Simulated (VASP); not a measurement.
**Bi2Se3 (Paraguanajuatite): what each functional gives, and what it costs**

How does the gap of Bi2Se3 (Paraguanajuatite) depend on the functional? The levels: LDA, PBEsol, PBE, r2SCAN, TB-mBJ, TPSS, AM05, HSE06, r2SCAN0 and HSEsol. LASPH is on for some levels and off for others; the table marks which. The start is a cell from a database of measured crystal structures.

Program: VASP 6.6.1. Level of theory: LDA; plane waves and PAW (Bi_d, Se), in the first sound run; inputs show where later runs differ. Results are calculated unless marked as measured.

## 1. Set-up

The structure is trigonal, space group R-3m (No. 166). Conventional cell: a = 4.143 Å, b = 4.143 Å, c = 28.636 Å, α = 90.00°, β = 90.00°, γ = 120.00°. Bi has 6 Se at 2.85 to 3.07 Å nearest. Se has 6 Bi at 3.07 Å nearest. Nearest to Se lie 3 Bi at 2.85 Å. Farther neighbours and most contacts between anions are not listed.

## 2. Bands with LDA

Levels along the symmetry lines show where the bands peak and cross; KPOINTS_OPT computes them in the converged potential. LDA, the lowest rung, knows the local density alone.

INCAR reads:

```
SYSTEM = Bi2Se3
PREC = Accurate
ENCUT = 400
EDIFF = 1E-06
NELM = 100
ISMEAR = 0
SIGMA = 0.02
LREAL = .FALSE.
ALGO = Normal
GGA = CA
NBANDS = 39
LORBIT = 11
LWAVE = .FALSE.
LCHARG = .FALSE.
KPAR = 8
```

POSCAR reads:

```
Bi2Se3
1.0
    2.0715000000      1.1959810826      9.5453333333
   -2.0715000000      1.1959810826      9.5453333333
    0.0000000000     -2.3919621653      9.5453333333
Bi Se
2 3
Direct
    0.4008000000      0.4008000000      0.4008000000
    0.5992000000      0.5992000000      0.5992000000
    0.0000000000      0.0000000000      0.0000000000
    0.2117000000      0.2117000000      0.2117000000
    0.7883000000      0.7883000000      0.7883000000
```

KPOINTS reads:

```
Automatic mesh
0
Gamma
4 4 4
0 0 0
```

KPOINTS_OPT reads:

```
Line mode
16
Line-mode
Reciprocal
  0.00000000   0.00000000   0.00000000 GAMMA
  0.50000000   0.00000000   0.00000000 L

  0.50000000   0.00000000   0.00000000 L
  0.50000000   0.17713253  -0.17713253 B1

  0.82286747   0.50000000   0.17713253 B
  0.50000000   0.50000000   0.50000000 Z

  0.50000000   0.50000000   0.50000000 Z
  0.00000000   0.00000000   0.00000000 GAMMA

  0.00000000   0.00000000   0.00000000 GAMMA
  0.33856627   0.00000000  -0.33856627 X

  0.66143373   0.33856627   0.00000000 Q
  0.50000000   0.50000000   0.00000000 F

  0.50000000   0.50000000   0.00000000 F
  0.66143373   0.66143373   0.17713253 P1

  0.66143373   0.66143373   0.17713253 P1
  0.50000000   0.50000000   0.50000000 Z

  0.50000000   0.00000000   0.00000000 L
  0.82286747   0.33856627   0.33856627 P
```

PAW data sets: Bi_d and Se (PBE family, release 64).

On the command line:

```console
mpirun -np 8 vasp_std
```

The log of the run:

```text
[banner, memory and clock lines left out]
running    8 mpi-ranks, on    1 nodes
 distrk:  each k-point on    1 cores,    8 groups
 distr:  one band on    1 cores,    1 groups

 POSCAR found type information on POSCAR BiSe
 POSCAR found :  2 types and       5 ions
|                                                                             |
|           W    W    AA    RRRRR   N    N  II  N    N   GGGG   !!!           |
|           W    W   A  A   R    R  NN   N  II  NN   N  G    G  !!!           |
|           W    W  A    A  R    R  N N  N  II  N N  N  G       !!!           |
|           W WW W  AAAAAA  RRRRR   N  N N  II  N  N N  G  GGG   !            |
|           WW  WW  A    A  R   R   N   NN  II  N   NN  G    G                |
|           W    W  A    A  R    R  N    N  II  N    N   GGGG   !!!           |
|                                                                             |
|     For optimal performance we recommend to set                             |
|       NCORE = 2 up to number-of-cores-per-socket                            |
|     NCORE specifies how many cores store one orbital (NPAR=cpu/NCORE).      |
|     This setting can greatly improve the performance of VASP for DFT.       |
|     The default, NCORE=1 might be grossly inefficient on modern             |
|     multi-core architectures or massively parallel machines. Do your        |
|     Unfortunately you need to use the default for GW and RPA                |
|     calculations (for HF NCORE is supported but not extensively tested      |
|     yet).                                                                   |
|                                                                             |

|                                                                             |
|               ----> ADVICE to this user running VASP <----                  |
|                                                                             |
|     You enforced a specific xc type in the INCAR file but a different       |
|     [... a line on the potential file left out ...]
|     I HOPE YOU KNOW WHAT YOU ARE DOING!                                     |
|                                                                             |

 LDA part: xc-table for (Slater(with rela. corr.)+CA(PZ))
 , standard interpolation
 POSCAR, INCAR and KPOINTS ok, starting setup
 FFT: planning ... GRIDC
 FFT: planning ... GRID_SOFT
 FFT: planning ... GRID
 WAVECAR not read
 entering main loop
       N       E                     dE             d eps       ncg     rms          rms(c)
DAV:   1     0.425553031117E+03    0.42555E+03   -0.19061E+04  1014   0.105E+03
DAV:   2     0.257132118147E+02   -0.39984E+03   -0.37589E+03  1069   0.314E+02
DAV:   3    -0.223166892667E+02   -0.48030E+02   -0.46506E+02  1206   0.121E+02
DAV:   4    -0.243052275738E+02   -0.19885E+01   -0.19752E+01  1212   0.272E+01
DAV:   5    -0.243794605725E+02   -0.74233E-01   -0.74224E-01  1402   0.507E+00    0.493E+00
DAV:   6    -0.235326580190E+02    0.84680E+00   -0.88060E-01  1470   0.706E+00    0.302E+00
DAV:   7    -0.235236241475E+02    0.90339E-02   -0.29522E-01  1267   0.205E+00    0.159E+00
DAV:   8    -0.235207826602E+02    0.28415E-02   -0.35450E-02  1245   0.738E-01    0.517E-01
DAV:   9    -0.235200134666E+02    0.76919E-03   -0.27445E-03  1242   0.283E-01    0.883E-02
DAV:  10    -0.235199994964E+02    0.13970E-04   -0.32608E-04  1206   0.976E-02    0.398E-02
DAV:  11    -0.235200047089E+02   -0.52124E-05   -0.54705E-05  1240   0.345E-02    0.186E-02
DAV:  12    -0.235200077157E+02   -0.30069E-05   -0.17725E-05  1174   0.210E-02    0.532E-03
DAV:  13    -0.235200075395E+02    0.17627E-06   -0.10439E-06   825   0.585E-03
   1 F= -.23520008E+02 E0= -.23520007E+02  d E =-.396282E-06
 Start KPOINTS_OPT (optional k-point list driver)
k-point batch [1-13\144]
       N       E                     dE             ncg
DAV:   1     0.806471346879E+03   -0.51070E+04     1014
DAV:   2    -0.440927302648E+04   -0.52157E+04     1036
DAV:   3    -0.506017240546E+04   -0.65090E+03     1247
DAV:   4    -0.508757824528E+04   -0.27406E+02     1212
DAV:   5    -0.508852451820E+04   -0.94627E+00     1384
DAV:   6    -0.508854074798E+04   -0.16230E-01     1372
DAV:   7    -0.508854108695E+04   -0.33897E-03     1407
DAV:   8    -0.508854109265E+04   -0.57049E-05     1324
DAV:   9    -0.508854109276E+04   -0.11246E-06      697
[...]
k-point batch [144-144\144]
       N       E                     dE             ncg
DAV:   1     0.151383971373E+05   -0.12568E+04       78
DAV:   2     0.147469445593E+05   -0.39145E+03       78
DAV:   3     0.147011532062E+05   -0.45791E+02      100
DAV:   4     0.146993350593E+05   -0.18181E+01      100
DAV:   5     0.146992941006E+05   -0.40959E-01      116
DAV:   6     0.146992933402E+05   -0.76039E-03      108
DAV:   7     0.146992933262E+05   -0.14010E-04      116
DAV:   8     0.146992933258E+05   -0.37868E-06      100
```

Wall time 2.1 min (8 MPI ranks of Intel Xeon 6975P-C (Granite Rapids), shared host); peak memory 3.4 GiB.

The logs omit lines about the potential files and the build; timing stands in the text.

Parts of OUTCAR (step 2):

```text
ion  position               nearest neighbor table
   1  0.401  0.401  0.401-   5 2.85   5 2.85   5 2.85   3 3.07   3 3.07   3 3.07
   2  0.599  0.599  0.599-   4 2.85   4 2.85   4 2.85   3 3.07   3 3.07   3 3.07
   3  0.000  0.000  0.000-   2 3.07   2 3.07   1 3.07   1 3.07   2 3.07   1 3.07
   4  0.212  0.212  0.212-   2 2.85   2 2.85   2 2.85
   5  0.788  0.788  0.788-   1 2.85   1 2.85   1 2.85

  LATTYP: Found a trigonal (rhomboedric) cell.
 ALAT       =     9.8404710987
 COS(alpha) =     0.9113725833

 Subroutine GETGRP returns: Found 12 space group operations
 (whereof 12 operations were pure point group operations)

The static configuration has the point symmetry D_3d.

 Found     13 irreducible k-points:

   k-points           NKPTS =     13   k-points in BZ     NKDIM =     13   number of bands    NBANDS=     39

   dimension x,y,z NGX =    64 NGY =   64 NGZ =   64
   dimension x,y,z NGXF=   128 NGYF=  128 NGZF=  128

   ENCUT  =  400.0 eV  29.40 Ry    5.42 a.u.  16.05 16.05 16.05*2*pi/ulx,y,z

   NELECT =      48.0000    total number of electrons

 k-points in reciprocal lattice and weights: Automatic mesh
   0.00000000  0.00000000  0.00000000       0.016
   0.25000000  0.00000000 -0.00000000       0.094
   0.50000000  0.00000000 -0.00000000       0.047
   0.25000000  0.25000000 -0.00000000       0.094
   0.50000000  0.25000000 -0.00000000       0.188
  -0.25000000  0.25000000  0.00000000       0.094
   0.50000000  0.50000000 -0.00000000       0.047
   0.25000000  0.25000000  0.25000000       0.031
   0.50000000  0.25000000  0.25000000       0.094
  -0.25000000  0.25000000  0.25000000       0.094
   0.50000000  0.50000000  0.25000000       0.094
  -0.25000000  0.50000000  0.25000000       0.094
   0.50000000  0.50000000  0.50000000       0.016

 average (electrostatic) potential at core
       1-106.2524       2-106.2524       3 -52.8984       4 -53.0924       5 -53.0924

 E-fermi :   4.7291

 k-point     1 :       0.0000    0.0000    0.0000
  band No.  band energies     occupation
    ...
     20       2.8101      2.00000
     21       2.8101      2.00000
     22       3.4967      2.00000
     23       3.4967      2.00000
     24       4.6770      1.99977
     25       4.7812      0.00023
     26       6.0034      0.00000
     27       6.0034      0.00000
     28       6.7224      0.00000
     29       7.3305      0.00000
    ...

 k-point     2 :       0.2500    0.0000   -0.0000
  band No.  band energies     occupation
    ...
     20       2.2970      2.00000
     21       2.7994      2.00000
     22       3.4554      2.00000
     23       3.5312      2.00000
     24       4.1495      2.00000
     25       5.7922      0.00000
     26       6.5440      0.00000
     27       6.8031      0.00000
     28       7.3742      0.00000
     29       7.7865      0.00000
    ...

 k-point     3 :       0.5000    0.0000   -0.0000
  band No.  band energies     occupation
    ...
     20       1.6361      2.00000
     21       1.6427      2.00000
     22       2.5135      2.00000
     23       3.4692      2.00000
     24       4.1223      2.00000
     25       5.4154      0.00000
     26       6.5375      0.00000
     27       7.5483      0.00000
     28       7.7789      0.00000
     29       8.7036      0.00000
    ...

  Total       -1.4240062     -1.4240062     -1.6880262      0.0000000      0.0000000      0.0000000
  in kB      -16.0794383    -16.0794383    -19.0606702      0.0000000      0.0000000      0.0000000
  external PRESSURE =     -17.0731822 kB  Pullay stress =       0.0000000 kB

  energy-cutoff  :      400.00
  volume of cell :      141.89
      direct lattice vectors                 reciprocal lattice vectors
     2.071500000  1.195981083  9.545333333     0.241370987  0.139355604  0.034921078
    -2.071500000  1.195981083  9.545333333    -0.241370987  0.139355604  0.034921078
     0.000000000 -2.391962165  9.545333333     0.000000000 -0.278711209  0.034921078

 POSITION                                       TOTAL-FORCE (eV/Angst)
 -----------------------------------------------------------------------------------
      0.00000     -0.00000     11.47731         0.000000      0.000000     -0.173863
      0.00000     -0.00000     17.15869         0.000000     -0.000000      0.173863
      0.00000      0.00000      0.00000         0.000000      0.000000      0.000000
      0.00000     -0.00000      6.06224         0.000000      0.000000     -0.027166
      0.00000     -0.00000     22.57376         0.000000     -0.000000      0.027166
 -----------------------------------------------------------------------------------
    total drift:                               -0.000000     -0.000000      0.000000

  FREE ENERGIE OF THE ION-ELECTRON SYSTEM (eV)
  ---------------------------------------------------
  free  energy   TOTEN  =       -23.5200075395 eV

  energy  without entropy=      -23.5200071432  energy(sigma->0) =      -23.52000734

 total charge
# of ion       s       p       d       tot
------------------------------------------
    1        1.610   1.087   9.966  12.664
    2        1.610   1.087   9.966  12.664
    3        1.479   2.301   0.021   3.801
    4        1.498   2.245   0.023   3.766
    5        1.498   2.245   0.023   3.766
--------------------------------------------------
tot          7.695   8.965  20.000  36.660

[... 3 further parts left out ...]
```

Spin-orbit coupling is off here; with elements this heavy it splits and shifts levels by tenths of an eV or more. The PAW data sets were made with PBE, though LDA sets exist; this is a small mismatch.

Numbers from this step:

- SCF cycles: 13
- electrons: 48
- bands: 39
- irreducible k-points: 13
- symmetry operations: 12
- free energy (TOTEN): -23.52 eV
- Fermi energy: 4.729 eV
- pressure: -1.707 GPa
- metallic: no
- least gap on mesh and path: 0.1042 eV
- least direct gap on mesh and path: 0.1042 eV
- valence top at k: 0, 0, 0
- conduction bottom at k: 0, 0, 0
- least direct gap at k: 0, 0, 0

Electronic bands along the path, in eV, zero at the valence-band top; v1 is the highest filled band, c1 the lowest empty one:

```csv
point,v4,v3,v2,v1,c1,c2,c3,c4
Γ,-1.87,-1.18,-1.18,0.00,0.10,1.33,1.33,2.05
0.47 of the way,-1.75,-1.23,-1.13,-0.53,1.16,1.80,2.14,2.60
L,-3.03,-2.16,-1.21,-0.55,0.74,1.86,2.87,3.10
0.47 of the way,-2.47,-2.12,-1.75,-1.26,2.10,2.45,3.12,3.26
B1,-2.67,-1.89,-1.06,-0.70,1.58,2.16,2.80,3.72
jump to B,-2.67,-1.89,-1.06,-0.70,1.58,2.16,2.80,3.72
0.53 of the way,-1.81,-1.69,-1.12,-0.96,1.72,2.23,2.25,2.66
Z,-1.59,-1.35,-1.35,-0.48,0.56,1.64,1.64,1.98
0.53 of the way,-1.74,-1.24,-1.24,-0.29,0.38,1.45,1.45,2.02
Γ,-1.87,-1.18,-1.18,0.00,0.10,1.33,1.33,2.05
0.47 of the way,-2.51,-1.03,-0.59,-0.59,1.16,1.52,2.01,3.01
X,-3.02,-1.74,-1.23,-0.68,1.58,2.44,2.54,3.97
jump to Q,-3.02,-1.74,-1.23,-0.68,1.58,2.44,2.54,3.97
0.47 of the way,-3.18,-1.23,-0.75,-0.52,1.24,1.48,2.11,3.85
F,-1.92,-1.90,-1.62,-1.00,1.25,1.88,2.55,2.91
0.53 of the way,-2.20,-1.62,-1.58,-1.06,1.26,1.89,2.46,2.90
P1,-2.43,-1.49,-1.40,-1.15,1.23,1.96,2.30,2.89
0.47 of the way,-2.22,-1.46,-1.19,-0.48,1.00,1.90,2.41,2.81
Z,-1.59,-1.35,-1.35,-0.48,0.56,1.64,1.64,1.98
jump to L,-3.03,-2.16,-1.21,-0.55,0.74,1.86,2.87,3.10
0.47 of the way,-2.87,-1.85,-1.29,-0.79,0.94,1.98,2.56,2.95
P,-2.43,-1.49,-1.40,-1.15,1.23,1.96,2.30,2.89
```

Of the projections kept (Bi, Se), the largest for each band there; the rest of the weight can lie on other orbitals:

```csv
point,v4,v3,v2,v1,c1,c2,c3,c4
Γ,Se 0.72,Se 0.94,Se 0.94,Se 0.82,Bi 0.72,Bi 0.78,Bi 0.78,Bi 0.58
L,Se 0.69,Se 0.87,Se 0.94,Se 0.80,Bi 0.64,Bi 0.66,Se 0.60,Se 0.58
B1,Se 0.61,Se 0.87,Se 0.88,Se 0.80,Bi 0.53,Bi 0.60,Se 0.54,Bi 0.50
B,Se 0.61,Se 0.87,Se 0.88,Se 0.80,Bi 0.53,Bi 0.60,Se 0.54,Bi 0.50
Z,Se 0.66,Se 0.95,Se 0.95,Se 0.62,Se 0.60,Bi 0.71,Bi 0.71,Bi 0.63
Γ,Se 0.72,Se 0.94,Se 0.94,Se 0.82,Bi 0.72,Bi 0.78,Bi 0.78,Bi 0.58
```

Force by atom:

```csv
atom,x (eV/Å),y (eV/Å),z (eV/Å),size
Bi1,0.000,0.000,-0.174,0.174
Bi2,0.000,0.000,0.174,0.174
Se3,0.000,0.000,0.000,0.000
Se4,0.000,0.000,-0.027,0.027
Se5,0.000,0.000,0.027,0.027
```

The gap is 0.10 eV, direct at Γ.

(Part 1 of 5 ends here.)

[Lines on the potential files, build, host, timing and source positions are cut from VASP's logs without a mark.]

[Logs are printed without paths, hosts, clocks, repeated set-up lines and the standing remarks that a program may print on its own settings, such as how far it seeks lower states.]

[Hosts, paths, dates, database ids (printed as entryN), source tags and the programs' standing remarks are cut or masked in the printed files.]

[A measured line is paired with the nearest computed mode of its activity, which favours agreement.]

[In band tables of VASP the shares of atoms and orbitals are scaled to a sum of 1 inside the atoms' spheres.]
